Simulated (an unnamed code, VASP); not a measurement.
## Cross-check of InSe between VASP and the unnamed code

Aim: how closely do two programs agree when they are given the same cell, functional and k mesh? The cell comes out of the VASP series on this material, whose earlier steps may have relaxed, scaled or displaced it; both programs get it as it stands.

Main program and level: unnamed code; plane waves, with VASP 6.6.1 beside it; relaxation of cell and atoms at LDA.

**1. The structure**

Symmetry: R3m, No. 160, trigonal system. Conventional cell: a = 3.976 Å, b = 3.976 Å, c = 24.409 Å, α = 90.00°, β = 90.00°, γ = 120.00°. Nearest to In lie 3 Se at 2.62 Å and 1 In at 2.74 Å. Nearest to Se lie 3 In at 2.62 Å. Nearest to Se lie 3 In at 2.62 Å. Farther neighbours and most contacts between anions are not listed.

**2. VASP: relaxation of cell and atoms, LDA**

The relaxed volume is the usual yardstick between codes: its relative difference is about their pressure difference at one cell divided by the bulk modulus.

Lines of VASP's logs that name or quote its potential files are left out.

The input, INCAR:

```
SYSTEM = InSe
PREC = Accurate
ENCUT = 450
EDIFF = 1E-07
NELM = 100
ISMEAR = 0
SIGMA = 0.03
LREAL = .FALSE.
ALGO = Normal
GGA = CA
NBANDS = 25
LORBIT = 11
LWAVE = .FALSE.
LCHARG = .FALSE.
KPAR = 8
IBRION = 2
NSW = 50
ISIF = 3
EDIFFG = -0.002
```

The input, POSCAR:

```
InSe
1.0
    1.9877854000      1.1476484358      8.1364392220
   -1.9877854000      1.1476484358      8.1364392220
    0.0000000000     -2.2952968716      8.1364392220
In Se
2 2
Direct
    0.8876629988      0.8876629988      0.8876629988
    0.0001179726      0.0001179726      0.0001179726
    0.1690047858      0.1690047858      0.1690047858
    0.3855142427      0.3855142427      0.3855142427
```

The input, KPOINTS:

```
Automatic mesh
0
Gamma
10 10 10
0 0 0
```

The projector-augmented-wave data sets are In_d and Se (LDA family, release 64).

Started as:

```console
mpirun -np 8 vasp_std
```

Numbers of over 12 decimals in the logs are rounded to 6 here.

What it wrote:

```text
[banner, memory and clock lines left out]
running    8 mpi-ranks, on    1 nodes
 distrk:  each k-point on    1 cores,    8 groups
 distr:  one band on    1 cores,    1 groups

 POSCAR found type information on POSCAR InSe
 POSCAR found :  2 types and       4 ions
|                                                                             |
|           W    W    AA    RRRRR   N    N  II  N    N   GGGG   !!!           |
|           W    W   A  A   R    R  NN   N  II  NN   N  G    G  !!!           |
|           W    W  A    A  R    R  N N  N  II  N N  N  G       !!!           |
|           W WW W  AAAAAA  RRRRR   N  N N  II  N  N N  G  GGG   !            |
|           WW  WW  A    A  R   R   N   NN  II  N   NN  G    G                |
|           W    W  A    A  R    R  N    N  II  N    N   GGGG   !!!           |
|                                                                             |
|     For optimal performance we recommend to set                             |
|       NCORE = 2 up to number-of-cores-per-socket                            |
|     NCORE specifies how many cores store one orbital (NPAR=cpu/NCORE).      |
|     This setting can greatly improve the performance of VASP for DFT.       |
|     The default, NCORE=1 might be grossly inefficient on modern             |
|     multi-core architectures or massively parallel machines. Do your        |
|     Unfortunately you need to use the default for GW and RPA                |
|     calculations (for HF NCORE is supported but not extensively tested      |
|     yet).                                                                   |
|                                                                             |

 LDA part: xc-table for (Slater(with rela. corr.)+CA(PZ))
 , standard interpolation
 POSCAR, INCAR and KPOINTS ok, starting setup
 FFT: planning ... GRIDC
 FFT: planning ... GRID_SOFT
 FFT: planning ... GRID
 WAVECAR not read
 entering main loop
       N       E                     dE             d eps       ncg     rms          rms(c)
DAV:   1     0.318333237772E+03    0.31833E+03   -0.16144E+04  5800   0.154E+03
DAV:   2     0.186252899378E+02   -0.29971E+03   -0.29340E+03  6000   0.380E+02
DAV:   3    -0.157166429433E+02   -0.34342E+02   -0.33781E+02  7447   0.144E+02
DAV:   4    -0.171055725596E+02   -0.13889E+01   -0.13864E+01  6700   0.313E+01
DAV:   5    -0.171692738995E+02   -0.63701E-01   -0.63695E-01  9355   0.617E+00    0.714E+00
DAV:   6    -0.167213955126E+02    0.44788E+00   -0.93315E-01  7874   0.159E+01    0.436E+00
DAV:   7    -0.166781268948E+02    0.43269E-01   -0.34228E-01  7815   0.431E+00    0.109E+00
DAV:   8    -0.166725956673E+02    0.55312E-02   -0.28791E-02  8874   0.197E+00    0.588E-01
DAV:   9    -0.166717553434E+02    0.84032E-03   -0.46272E-03  6895   0.441E-01    0.142E-01
DAV:  10    -0.166717674461E+02   -0.12103E-04   -0.28811E-04  9006   0.135E-01    0.800E-02
DAV:  11    -0.166717792165E+02   -0.11770E-04   -0.57139E-05  7665   0.813E-02    0.179E-02
DAV:  12    -0.166717758281E+02    0.33884E-05   -0.10454E-05  8576   0.356E-02    0.128E-02
DAV:  13    -0.166717761627E+02   -0.33467E-06   -0.18825E-06  7772   0.837E-03    0.753E-03
DAV:  14    -0.166717762282E+02   -0.65465E-07   -0.50509E-07  5947   0.101E-02
   1 F= -.16671776E+02 E0= -.16671776E+02  d E =-.166718E+02
 curvature:   0.00 expect dE= 0.000E+00 dE for cont linesearch  0.000E+00
 trial: gam= 0.00000 g(F)=  0.182E-07 g(S)=  0.908E-06 ort = 0.000E+00 (trialstep = 0.100E+01)
 search vector abs. value=  0.926E-06
 reached required accuracy - stopping structural energy minimisation
```

Parts of OUTCAR (step 2):

```text
ion  position               nearest neighbor table
   1  0.888  0.888  0.888-   3 2.62   3 2.62   3 2.62   2 2.74
   2  0.000  0.000  0.000-   4 2.62   4 2.62   4 2.62   1 2.74
   3  0.169  0.169  0.169-   1 2.62   1 2.62   1 2.62
   4  0.386  0.386  0.386-   2 2.62   2 2.62   2 2.62

  LATTYP: Found a trigonal (rhomboedric) cell.
 ALAT       =     8.4539949694
 COS(alpha) =     0.8894280373

 Subroutine GETGRP returns: Found  6 space group operations
 (whereof  6 operations were pure point group operations)

The static configuration has the point symmetry C_3v.

 Found    116 irreducible k-points:

   k-points           NKPTS =    116   k-points in BZ     NKDIM =    116   number of bands    NBANDS=     25

   dimension x,y,z NGX =    60 NGY =   60 NGZ =   60
   dimension x,y,z NGXF=   120 NGYF=  120 NGZF=  120

   ENCUT  =  450.0 eV  33.07 Ry    5.75 a.u.  14.62 14.62 14.62*2*pi/ulx,y,z

   NELECT =      38.0000    total number of electrons

 k-points in reciprocal lattice and weights: Automatic mesh
   0.00000000  0.00000000  0.00000000       0.001
   0.10000000  0.00000000  0.00000000       0.006
   0.20000000  0.00000000  0.00000000       0.006
   0.30000000 -0.00000000 -0.00000000       0.006
   0.40000000  0.00000000  0.00000000       0.006
   0.50000000  0.00000000  0.00000000       0.003
   0.10000000  0.10000000  0.00000000       0.006
   0.20000000  0.10000000 -0.00000000       0.012
   0.30000000  0.10000000  0.00000000       0.012
[...]
-0.40000000  0.50000000  0.40000000       0.006
   0.50000000  0.50000000  0.50000000       0.001

 average (electrostatic) potential at core
       1 -96.2397       2 -96.2418       3 -59.9142       4 -59.9145

 E-fermi :   4.6243

 k-point     1 :       0.0000    0.0000    0.0000
  band No.  band energies     occupation
    ...
     15       2.7158      2.00000
     16       3.0554      2.00000
     17       3.0554      2.00000
     18       3.2278      2.00000
     19       3.2278      2.00000
     20       6.2299      0.00000
     21       6.4461      0.00000
     22       8.7047      0.00000
     23       8.7047      0.00000
     24       9.5233      0.00000
    ...

 k-point     2 :       0.1000    0.0000    0.0000
  band No.  band energies     occupation
    ...
     15       2.2356      2.00000
     16       2.8344      2.00000
     17       2.9126      2.00000
     18       3.1202      2.00000
     19       3.2347      2.00000
     20       6.4465      0.00000
     21       6.9738      0.00000
     22       8.1603      0.00000
     23       8.8088      0.00000
     24       9.3186      0.00000
    ...

 k-point     3 :       0.2000    0.0000    0.0000
  band No.  band energies     occupation
    ...
     15       1.2059      2.00000
     16       2.5499      2.00000
     17       2.5962      2.00000
     18       2.8388      2.00000
     19       3.3646      2.00000
     20       6.5711      0.00000
     21       6.8050      0.00000
     22       8.3218      0.00000
     23       8.6680      0.00000
     24       9.0161      0.00000
    ...

  Total        0.0061095      0.0061095     -0.0007761      0.0000000      0.0000000      0.0000000
  in kB        0.0878928      0.0878928     -0.0111646      0.0000000      0.0000000      0.0000000
  external PRESSURE =       0.0548736 kB  Pullay stress =       0.0000000 kB

  energy-cutoff  :      450.00
  volume of cell :      111.37
      direct lattice vectors                 reciprocal lattice vectors
     1.987785400  1.147648436  8.136439222     0.251536207  0.145224497  0.040967962
    -1.987785400  1.147648436  8.136439222    -0.251536207  0.145224497  0.040967962
     0.000000000 -2.295296872  8.136439222     0.000000000 -0.290448994  0.040967962

 POSITION                                       TOTAL-FORCE (eV/Angst)
 -----------------------------------------------------------------------------------
      0.00000      0.00000     21.66725         0.000000     -0.000000     -0.000219
      0.00000      0.00000      0.00288         0.000000      0.000000     -0.000006
      0.00000      0.00000      4.12529         0.000000     -0.000000      0.000503
      0.00000      0.00000      9.41014         0.000000     -0.000000     -0.000278
 -----------------------------------------------------------------------------------
    total drift:                                0.000000      0.000000     -0.000373

  FREE ENERGIE OF THE ION-ELECTRON SYSTEM (eV)
  ---------------------------------------------------
  free  energy   TOTEN  =       -16.6717762282 eV

  energy  without entropy=      -16.6717762279  energy(sigma->0) =      -16.67177623

 reached required accuracy - stopping structural energy minimisation

 total charge
# of ion       s       p       d       tot
------------------------------------------
    1        0.875   0.707   9.884  11.466
    2        0.876   0.704   9.884  11.464
    3        1.479   2.334   0.026   3.839
    4        1.480   2.333   0.025   3.838
--------------------------------------------------
tot          4.710   6.078  19.820  30.607

[... 3 further parts left out ...]
```

The run keeps the 6 symmetry operations of its start, so it cannot find a distortion of lower symmetry.

**3. The unnamed code: relaxation of cell and atoms, LDA**

The unnamed code runs on its default PAW (the set named soft_2) files.

The same cell, functional (in two slightly different forms), mesh and smearing now go to the unnamed code, which takes its cutoff from its data sets.

The input, input.yaml:

```yaml
crystal:
  lattice:
    - [1.9877854, 1.1476484358, 8.136439222]
    - [-1.9877854, 1.1476484358, 8.136439222]
    - [0.0, -2.2952968716, 8.136439222]
  atoms:
    - { symbol: In, position: [0.8876629988, 0.8876629988, 0.8876629988] }
    - { symbol: In, position: [0.0001179726, 0.0001179726, 0.0001179726] }
    - { symbol: Se, position: [0.1690047858, 0.1690047858, 0.1690047858] }
    - { symbol: Se, position: [0.3855142427, 0.3855142427, 0.3855142427] }
hamiltonian:
  xc: lda
  pseudopotentials: { kind: paw }
kpoints:
  mp_grid: { grid: [10, 10, 10] }
scf:
  occupations: { method: gaussian, width: 0.03 }
relax:
  f_tol: 0.01
  max_steps: 60
  cell: { stress_tol: 0.05 }
output:
  forces: true
  stress: true
```

Started as:

```console
dft run input.yaml --threads 4 --pin off --max-ram 9216MiB --backend cpu --events-out ev --progress --plain --runs-dir out
```

What it wrote:

```text
basis.fft_grid_basis auto: the FFT boxes are laid along the combinations [[1, 0, -1], [0, 1, -1], [0, 0, 1]] of the cell's own vectors, 3.976, 3.976 and 8.454 Å long. The dense box has 27×27×60 points. Along the cell's own vectors, as sized, it would have 60×60×60, 4.94 times as many. Of the 6 symmetry operations that the crystal satisfies within crystal.symmetry.tolerance (time reversal apart; of a slab, those that  [...]
Engine: dft, aarch64-unknown-linux-gnu
Pseudopotentials: kind: paw
Pseudopotential: In, paw, valence charge 13, recommended cutoff 420 eV (normal), In.paw
Pseudopotential: Se, paw, valence charge 16, recommended cutoff 420 eV (normal), Se.paw
Functional definition: SPW92
  exchange = slater_x
  correlation = pw_c
Crystal: 4 atoms, lattice volume = 111.369 Å³
Basis set: ecut = 420 eV, 2205 PW (Γ), FFT grids on a1−a3, a2−a3, a3
Bands: 35, of which v1, the nominal top of the filled ones, is band 29 counted from 1 (28 counted from 0)
Symmetry: 6 space group operations
Space group: R3m (ITA 160), of the structure as read, at distance tolerance 4.8e-5 Å
k-points: 116 of 1000 (time reversal used)
Non-local potential: In, projectors of the file, l = 0: 2, l = 1: 2, l = 2: 2, l = 3: 2
Non-local potential: Se, projectors of the file, l = 0: 2, l = 1: 2, l = 2: 3, l = 3: 1
PAW form: soft (Blöchl's): semilocal exchange-correlation on the pseudo side does not see the compensation charge
PAW frozen core: In, regenerated for the run's functional, and the local potential with it (the file was generated under x = pbe(κ = 0.804, μ = 0.219515), c = pbe(β = 0.066725))
PAW frozen core: Se, regenerated for the run's functional, and the local potential with it (the file was generated under x = pbe(κ = 0.804, μ = 0.219515), c = pbe(β = 0.066725))
PAW one-centre angular grid: In, 590 points (default); XC on 64 Gauss nodes
PAW one-centre angular grid: Se, 590 points (default); XC on 64 Gauss nodes
Initial density: superposition of atomic densities (neutral atoms: chi_scale 0, normalization atom), corrected by the library's trained network
Initial wavefunctions: pseudopotential atomic-orbital guess
Functional: x = slater, c = lda
SCF iter   1: F=—  HF=-21682.768074 eV  |F-HF|=—  |Δ(HF+E_count)|=         —  Δρ=6.94e-3  dr2=5.75e-2  ethr=1.77e-3  ⟨swp⟩=6.8  Hψ=17716  notcnv=0
preconditioner: auto → Resta (q_TF=auto, 2.447 Å⁻¹)  ε∞=3.4  [insulator: Δε(μ)=0.178 eV  Ē_g=13.921 eV  σ=0.030 eV  W_gap=1.00  n_scr=30 (ndim 8)  ℏωp=21.7 eV  f_vac=0.064  D(μ)=0.00/eV (n_scr^D=0)  ε∞_Penn≈3.4]
SCF iter   2: F=—  HF=-21682.753709 eV  |F-HF|=—  |Δ(HF+E_count)|=   1.44e-2  Δρ=2.90e-3  dr2=5.17e-3  ethr=9.92e-5  ⟨swp⟩=3.9  Hψ=7895  notcnv=0  defer=134
SCF iter   3: F=—  HF=-21682.752583 eV  |F-HF|=—  |Δ(HF+E_count)|=   1.13e-3  Δρ=9.42e-4  dr2=7.53e-4  ethr=8.92e-6  ⟨swp⟩=2.0  Hψ=5086  notcnv=0  defer=134
SCF iter   4: F=—  HF=-21682.752490 eV  |F-HF|=—  |Δ(HF+E_count)|=   9.38e-5  Δρ=2.34e-4  dr2=5.70e-5  ethr=1.30e-6  ⟨swp⟩=2.0  Hψ=4523  notcnv=0  defer=134
SCF iter   5: F=—  HF=-21682.752491 eV  |F-HF|=—  |Δ(HF+E_count)|=   1.08e-6  Δρ=4.74e-5  dr2=2.54e-6  ethr=9.83e-8  ⟨swp⟩=3.0  Hψ=7286  notcnv=0  defer=134
SCF iter   6: F=—  HF=-21682.752492 eV  |F-HF|=—  |Δ(HF+E_count)|=   8.43e-7  Δρ=9.86e-6  dr2=1.49e-7  ethr=4.38e-9  ⟨swp⟩=2.0  Hψ=7258  notcnv=0  defer=134
SCF iter   7: F=-21682.752492 eV  HF=-21682.752492 eV  |F-HF|=7.93e-10  |Δ(HF+E_count)|=   3.19e-8  Δρ=3.82e-6  dr2=2.19e-8  ethr=1.72e-10  ⟨swp⟩=4.0  Hψ=14616  notcnv=0
SCF 1 converged in 7 iterations: F = -21682.752492 eV  dr2 = 2.19e-8
  greatest PAW one-centre occupation: 1.000 electrons in one spin orbital (limit 2), on the Se atom at site 2 (counted from 0), in its partial waves of l = 2
relax step   1: F+E_penalty+E_count = -21682.75249150 eV  Δ(F+E_penalty+E_count) = +0.000e0 eV  max|allowed force component| = 2.796e-2 eV/Å  Δτ_max = 0.0000 Å  P = -0.151 GPa  Ω = 111.369 Å³  (7 SCF iters, dr2 threshold 1.00e-7 eV, accepted)
[...]
relax step   2: F+E_penalty+E_count = -21682.75242728 eV  Δ(F+E_penalty+E_count) = +6.422e-5 eV  max|allowed force component| = 3.530e-2 eV/Å  Δτ_max = 0.0099 Å  P = +0.120 GPa  Ω = 111.187 Å³  energy of the carried Pulay correction = +3.246e-5 eV  (5 SCF iters, dr2 threshold 7.53e-8 eV, rejected (line search))
[...]
relax step   3: F+E_penalty+E_count = -21682.75269568 eV  Δ(F+E_penalty+E_count) = -2.042e-4 eV  max|allowed force component| = 8.444e-4 eV/Å  Δτ_max = 0.0013 Å  P = +0.010 GPa  Ω = 111.106 Å³  energy of the carried Pulay correction = +4.680e-5 eV  (8 SCF iters, accepted)
[...]
relax step   4: F+E_penalty+E_count = -21682.75265269 eV  Δ(F+E_penalty+E_count) = +4.300e-5 eV  max|allowed force component| = 8.480e-4 eV/Å  Δτ_max = 0.0000 Å  P = +0.011 GPa  Ω = 111.106 Å³  stress off target by 1.20e-2 GPa  SCF on the basis re-selected at this cell (its energy is not comparable with the rows above)  (4 SCF iters)
basis re-selected at this cell: Δ(F+E_penalty+E_count) = +4.300e-5 eV, ΔP = +0.000 GPa vs the last step (what re-selecting the basis moved, of the pressure what is left beyond the Pulay correction that the steps carried, after the strain that the cell walked since its last selection, with what the two solves' SCF thresholds leave and, on support functions, any second-order correction that the steps lacked; it is no m [...]
SCF converged after 4 iterations
Free energy (F): -21682.752653 eV
Harris-Foulkes:  -21682.752653 eV  (|F-HF|=3.64e-12)
Internal energy: -21682.752653 eV  (E = F + TS)
E sigma→0 (E₀):  -21682.752653 eV
Fermi energy:    7.820919 eV
--- Per-component energies (eV) ---
  E_band       = -899.728949
  E_kinetic    = 726.835716
  E_local      = -7730.683261  (includes V_loc(G=0)·N_el)
  E_nonlocal   = -437.833902
  E_hartree    = 3560.803953
  E_xc         = -634.436261
  E_vxc        = -399.424477  (∫ρ·V_xc dr)
  E_paw        = -11685.110283  (= ΣΔE_a)
  E_vpaw       = -180.229863  (= ΣTr[D̂ρ^β])
  E_aug_tail   = -0.001151  (compensation charges beyond the density's cutoff)
  E_ewald      = -5487.331262
  E_core_change = 5.003797  (= ΣΔE_core)
  E_smearing   = -0.000000  (= −TS)
  E_closure    = -0.000000  (closes the sum)
  Σ components = -21682.752653   (vs F -21682.752653, Δ=0.00e0)
--- Forces (eV/Å), atoms counted from 1 ---
  atom   1  In    -0.00000000    -0.00000000     0.00045102
  atom   2  In     0.00000000    -0.00000000    -0.00084771
  atom   3  Se     0.00000000     0.00000000     0.00067780
  atom   4  Se     0.00000000     0.00000000    -0.00027988
  max |Σ_I F_I| component: 1.23e-6 eV/Å
--- Stress (GPa, compression-positive) ---
        0.012018       0.000000       0.000000
        0.000000       0.012018      -0.000000
        0.000000      -0.000000       0.007689
  P = ⅓ Tr σ = 0.0106 GPa (0.106 kbar)
--- Relaxed structure (3 steps of the walk, 2 accepted, 1 SCFs on fresh bases) ---
  F+E_penalty+E_count = -21682.75265269 eV   max|allowed force component| = 8.480e-4 eV/Å   (the final SCF, on the basis selected at the relaxed cell)
  cell:  # Å, volume = 111.1063 Å³
    - [1.986527, 1.146922, 8.127535]
    - [-1.986527, 1.146922, 8.127535]
    - [0, -2.293844, 8.127535]
  atoms:
    - { symbol: In, position: [0.887660, 0.887660, 0.887660] }
    - { symbol: In, position: [0.000121148, 0.000121148, 0.000121148] }
    - { symbol: Se, position: [0.169058, 0.169058, 0.169058] }
    - { symbol: Se, position: [0.385460, 0.385460, 0.385460] }
```

Wall time 40 s (4 threads of Arm Neoverse V1, shared host); peak memory 0.61 GiB; 2.4 min of CPU time.

**4. Comparison**

Known differences besides the PAW data sets themselves: the two LDA forms differ slightly; both relaxations stop at a tolerance, which leaves soft axes loose, and VASP keeps its plane-wave basis; the data sets hold 58 valence electrons in the unnamed code (default PAW (the set named soft_2) files) and 38 in VASP; the cutoff is 420 eV in the unnamed code and 450 eV in VASP; the unnamed code makes its cores anew for this functional, VASP keeps those of its LDA data sets; the unnamed code adds a Pulay correction to the stress that steers its cell, VASP none. Total energies have different zeros and are not compared.

The two programs side by side:

```tsv
quantity	unnamed code	VASP	difference
volume (Å³)	111.11	111.37	-0.24 %
edge a after relaxation, in the typed setting (Å)	8.445	8.454	-0.11 %
```

The walks stopped with 0.01 GPa left in the unnamed code and 0.01 GPa in VASP; each walk ends within a tolerance, so the volume difference is uncertain by about these residues over the bulk modulus, most in soft cells.

**5. Summary of results**

```json
{
 "difference in volume (relaxation of cell and atoms, LDA)": "-0.24 %"
}
```

The difference in volume is -0.24 % (relaxation of cell and atoms, LDA), within the 1.2 % picked in this series as the mark of a large difference, as far as the stopping tolerances let one tell. How closely two codes agree says nothing of how well the functional describes the real material.

[Lines on the potential files, build, host, timing and source positions are cut from VASP's logs without a mark.]

[Logs are printed without paths, hosts, clocks, repeated set-up lines and the standing remarks that a program may print on its own settings, such as how far it seeks lower states.]

[Hosts, paths, dates, database ids (printed as entryN), source tags and the programs' standing remarks are cut or masked in the printed files.]
